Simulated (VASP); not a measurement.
# YCo5: what a Hubbard U does to the moments, part 2 of 2

Aim: follow the moments of YCo5 as U grows. The starting structure is a measured crystal structure from the Crystallography Open Database. The reference starts from ferromagnetic moments.

VASP 6.6.1.

Results so far: PBEsol 1.56 μB on Co; PBEsol+U (Co d 1 eV) 1.65 μB on Co.

## Step 4: Run with PBEsol+U (Co d 2 eV) (continued)

Level of this step: PBEsol, DFT+U (Co d 2 eV), spin-polarised from a ferromagnetic start; plane waves and PAW (Y_sv, Co) (VASP).

From OUTCAR (step 4):

```text
  Total       -4.1222197     -4.1222197     -5.3662682      0.0000000     -0.0000000      0.0000000
  in kB      -78.5342728    -78.5342728   -102.2352035      0.0000000     -0.0000000      0.0000000
  external PRESSURE =     -86.4345831 kB  Pullay stress =       0.0000000 kB

 POSITION                                       TOTAL-FORCE (eV/Angst)
 -----------------------------------------------------------------------------------
      0.00000      0.00000      0.00000        -0.000000      0.000000     -0.000000
     -1.23550      2.13995      1.98800        -0.000000      0.000000     -0.000000
      1.23550      2.13995      1.98800        -0.000000      0.000000     -0.000000
      2.47100      0.00000      1.98800        -0.000000      0.000000     -0.000000
      2.47100      1.42663      0.00000         0.000000      0.000000     -0.000000
     -0.00000      2.85327      0.00000        -0.000000      0.000000      0.000000
 -----------------------------------------------------------------------------------
    total drift:                               -0.000000      0.000000     -0.000000

  FREE ENERGIE OF THE ION-ELECTRON SYSTEM (eV)
  ---------------------------------------------------
  free  energy   TOTEN  =       -37.6173940012 eV

  energy  without entropy=      -37.6143318562  energy(sigma->0) =      -37.61637329

 magnetization (x)
# of ion       s       p       d       f       tot
--------------------------------------------------
    1       -0.020  -0.124  -0.314  -0.005  -0.464
    2       -0.009  -0.057   1.815   0.000   1.749
    3       -0.009  -0.057   1.815   0.000   1.749
    4       -0.009  -0.057   1.815   0.000   1.749
    5       -0.000  -0.069   1.734   0.000   1.664
    6       -0.000  -0.069   1.734   0.000   1.664
--------------------------------------------------
tot         -0.047  -0.434   8.598  -0.005   8.111

[... 2 parts as in an earlier step ...]

[... 1 further part left out ...]
[key lines of the parts left out:]
E-fermi :   7.6649
```

PBEsol+U (Co d 2 eV): the moments inside the Co spheres have a mean size of 1.71 μB, and the cell carries 7.72 μB, with no gap.

## Step 5: Run with PBEsol+U (Co d 4 eV)

Against step 2 the input has LDAU = .TRUE., LDAUTYPE = 2, LDAUL = -1 2, LDAUU = 0 4, LDAUJ = 0 0, LDAUPRINT = 1 and LASPH = .TRUE..

INCAR reads:

```
SYSTEM = YCo5
PREC = Accurate
ENCUT = 400
EDIFF = 1E-06
NELM = 150
ISMEAR = 1
SIGMA = 0.1
LREAL = .FALSE.
ALGO = Normal
GGA = PS
NBANDS = 37
ISPIN = 2
MAGMOM = 0 2 2 2 2 2
LDAU = .TRUE.
LDAUTYPE = 2
LDAUL = -1 2
LDAUU = 0 4
LDAUJ = 0 0
LDAUPRINT = 1
LASPH = .TRUE.
LMAXMIX = 4
LORBIT = 11
LWAVE = .FALSE.
LCHARG = .FALSE.
KPAR = 4
```

POSCAR reads:

```
YCo5
1.0
    4.9420000000      0.0000000000      0.0000000000
   -2.4710000000      4.2798975455      0.0000000000
    0.0000000000      0.0000000000      3.9760000000
Y Co
1 5
Direct
    0.0000000000      0.0000000000      0.0000000000
    0.0000000000      0.5000000000      0.5000000000
    0.5000000000      0.5000000000      0.5000000000
    0.5000000000      0.0000000000      0.5000000000
    0.6666666667      0.3333333333      0.0000000000
    0.3333333333      0.6666666667      0.0000000000
```

KPOINTS reads:

```
Automatic mesh
0
Gamma
6 6 8
0 0 0
```

PAW data sets: Y_sv and Co (PBE family, release 64).

Launch:

```bash
> mpirun -np 4 vasp_std
```

Output:

```text
[... set-up lines as in an earlier step ...]
 entering main loop
       N       E                     dE             d eps       ncg     rms          rms(c)
DAV:   1     0.404375665439E+03    0.40438E+03   -0.21587E+04  5180   0.158E+03
DAV:   2    -0.332487058208E+00   -0.40471E+03   -0.38845E+03  5180   0.373E+02
DAV:   3    -0.326235598517E+02   -0.32291E+02   -0.29719E+02  5663   0.130E+02
DAV:   4    -0.343107150695E+02   -0.16872E+01   -0.16665E+01  8134   0.238E+01
[...]
DAV:  21    -0.303617765879E+02   -0.97366E-05   -0.10624E-05  6879   0.368E-02    0.724E-03
DAV:  22    -0.303617787406E+02   -0.21526E-05   -0.42648E-06  4521   0.188E-02    0.431E-03
DAV:  23    -0.303617793523E+02   -0.61169E-06   -0.12607E-06  3558   0.102E-02
   1 F= -.30361779E+02 E0= -.30363133E+02  d E =0.405974E-02  mag=     8.1296
```

Wall time 81 s (4 MPI ranks of Intel Xeon Platinum 8375C at 2.90GHz (Ice Lake), shared host); peak memory 1.1 GiB; 5.3 min of CPU time.

OUTCAR, selected parts (step 5):

```text
  Total       -1.1416541     -1.1416541     -4.2430305      0.0000000     -0.0000000      0.0000000
  in kB      -21.7501680    -21.7501680    -80.8358937      0.0000000     -0.0000000      0.0000000
  external PRESSURE =     -41.4454099 kB  Pullay stress =       0.0000000 kB

 POSITION                                       TOTAL-FORCE (eV/Angst)
 -----------------------------------------------------------------------------------
      0.00000      0.00000      0.00000        -0.000000      0.000000      0.000000
     -1.23550      2.13995      1.98800        -0.000000      0.000000      0.000000
      1.23550      2.13995      1.98800        -0.000000      0.000000      0.000000
      2.47100      0.00000      1.98800        -0.000000      0.000000      0.000000
      2.47100      1.42663      0.00000         0.000000      0.000000      0.000000
     -0.00000      2.85327      0.00000        -0.000000      0.000000     -0.000000
 -----------------------------------------------------------------------------------
    total drift:                               -0.000000      0.000000     -0.000000

  FREE ENERGIE OF THE ION-ELECTRON SYSTEM (eV)
  ---------------------------------------------------
  free  energy   TOTEN  =       -30.3617793523 eV

  energy  without entropy=      -30.3658390914  energy(sigma->0) =      -30.36313260

 magnetization (x)
# of ion       s       p       d       f       tot
--------------------------------------------------
    1       -0.025  -0.152  -0.339  -0.008  -0.523
    2       -0.012  -0.079   1.970   0.000   1.880
    3       -0.012  -0.079   1.970   0.000   1.880
    4       -0.012  -0.079   1.970   0.000   1.880
    5       -0.004  -0.091   1.846   0.000   1.751
    6       -0.004  -0.091   1.846   0.000   1.751
--------------------------------------------------
tot         -0.067  -0.571   9.263  -0.008   8.617

[... 2 parts as in an earlier step ...]

[... 1 further part left out ...]
[key lines of the parts left out:]
E-fermi :   7.6682
```

PBEsol+U (Co d 4 eV): the moments inside the Co spheres have a mean size of 1.83 μB, and the cell carries 8.13 μB, with no gap.

## Step 6: All runs side by side

```
                 run  mean size of the moment on Y (μB)  mean size of the moment on Co (μB)  cell (μB)  gap on the mesh (eV)  core minutes
              PBEsol                               0.31                                1.56        7.3                  none           3.8
PBEsol+U (Co d 1 eV)                               0.39                                1.65       7.59                  none           4.6
PBEsol+U (Co d 2 eV)                               0.46                                1.71       7.72                  none          4.93
PBEsol+U (Co d 4 eV)                               0.52                                1.83       8.13                  none           5.4
```

Core minutes are wall time times ranks of the run shown, on a shared host.

## Step 7: Outcome

```json
{"mean size of the moment on Co, PBEsol": "1.56 μB", "mean size of the moment on Co, PBEsol+U (Co d 1 eV)": "1.65 μB", "mean size of the moment on Co, PBEsol+U (Co d 2 eV)": "1.71 μB", "mean size of the moment on Co, PBEsol+U (Co d 4 eV)": "1.83 μB"}
```

In order of rising U the Co moment is 1.56, 1.65, 1.71, 1.83 μB, and no run opens a gap in this ferromagnetic order. DFT+U can end in one of several states, and no search among them was made. LASPH is on in some of these runs and off in others, which adds a little to the differences. Orbital moments aren't included. Moments are counted inside the PAW spheres, so the part between the atoms is missing from them. The magnetic order was set by hand and not searched for; longer or canted orders weren't tried. Further runs on this material are not shown.

[Lines on the potential files, build, host, timing and source positions are cut from VASP's logs without a mark.]

[Logs are printed without paths, hosts, clocks, repeated set-up lines and the standing remarks that a program may print on its own settings, such as how far it seeks lower states.]

[Hosts, paths, dates, database ids (printed as entryN), source tags and the programs' standing remarks are cut or masked in the printed files.]
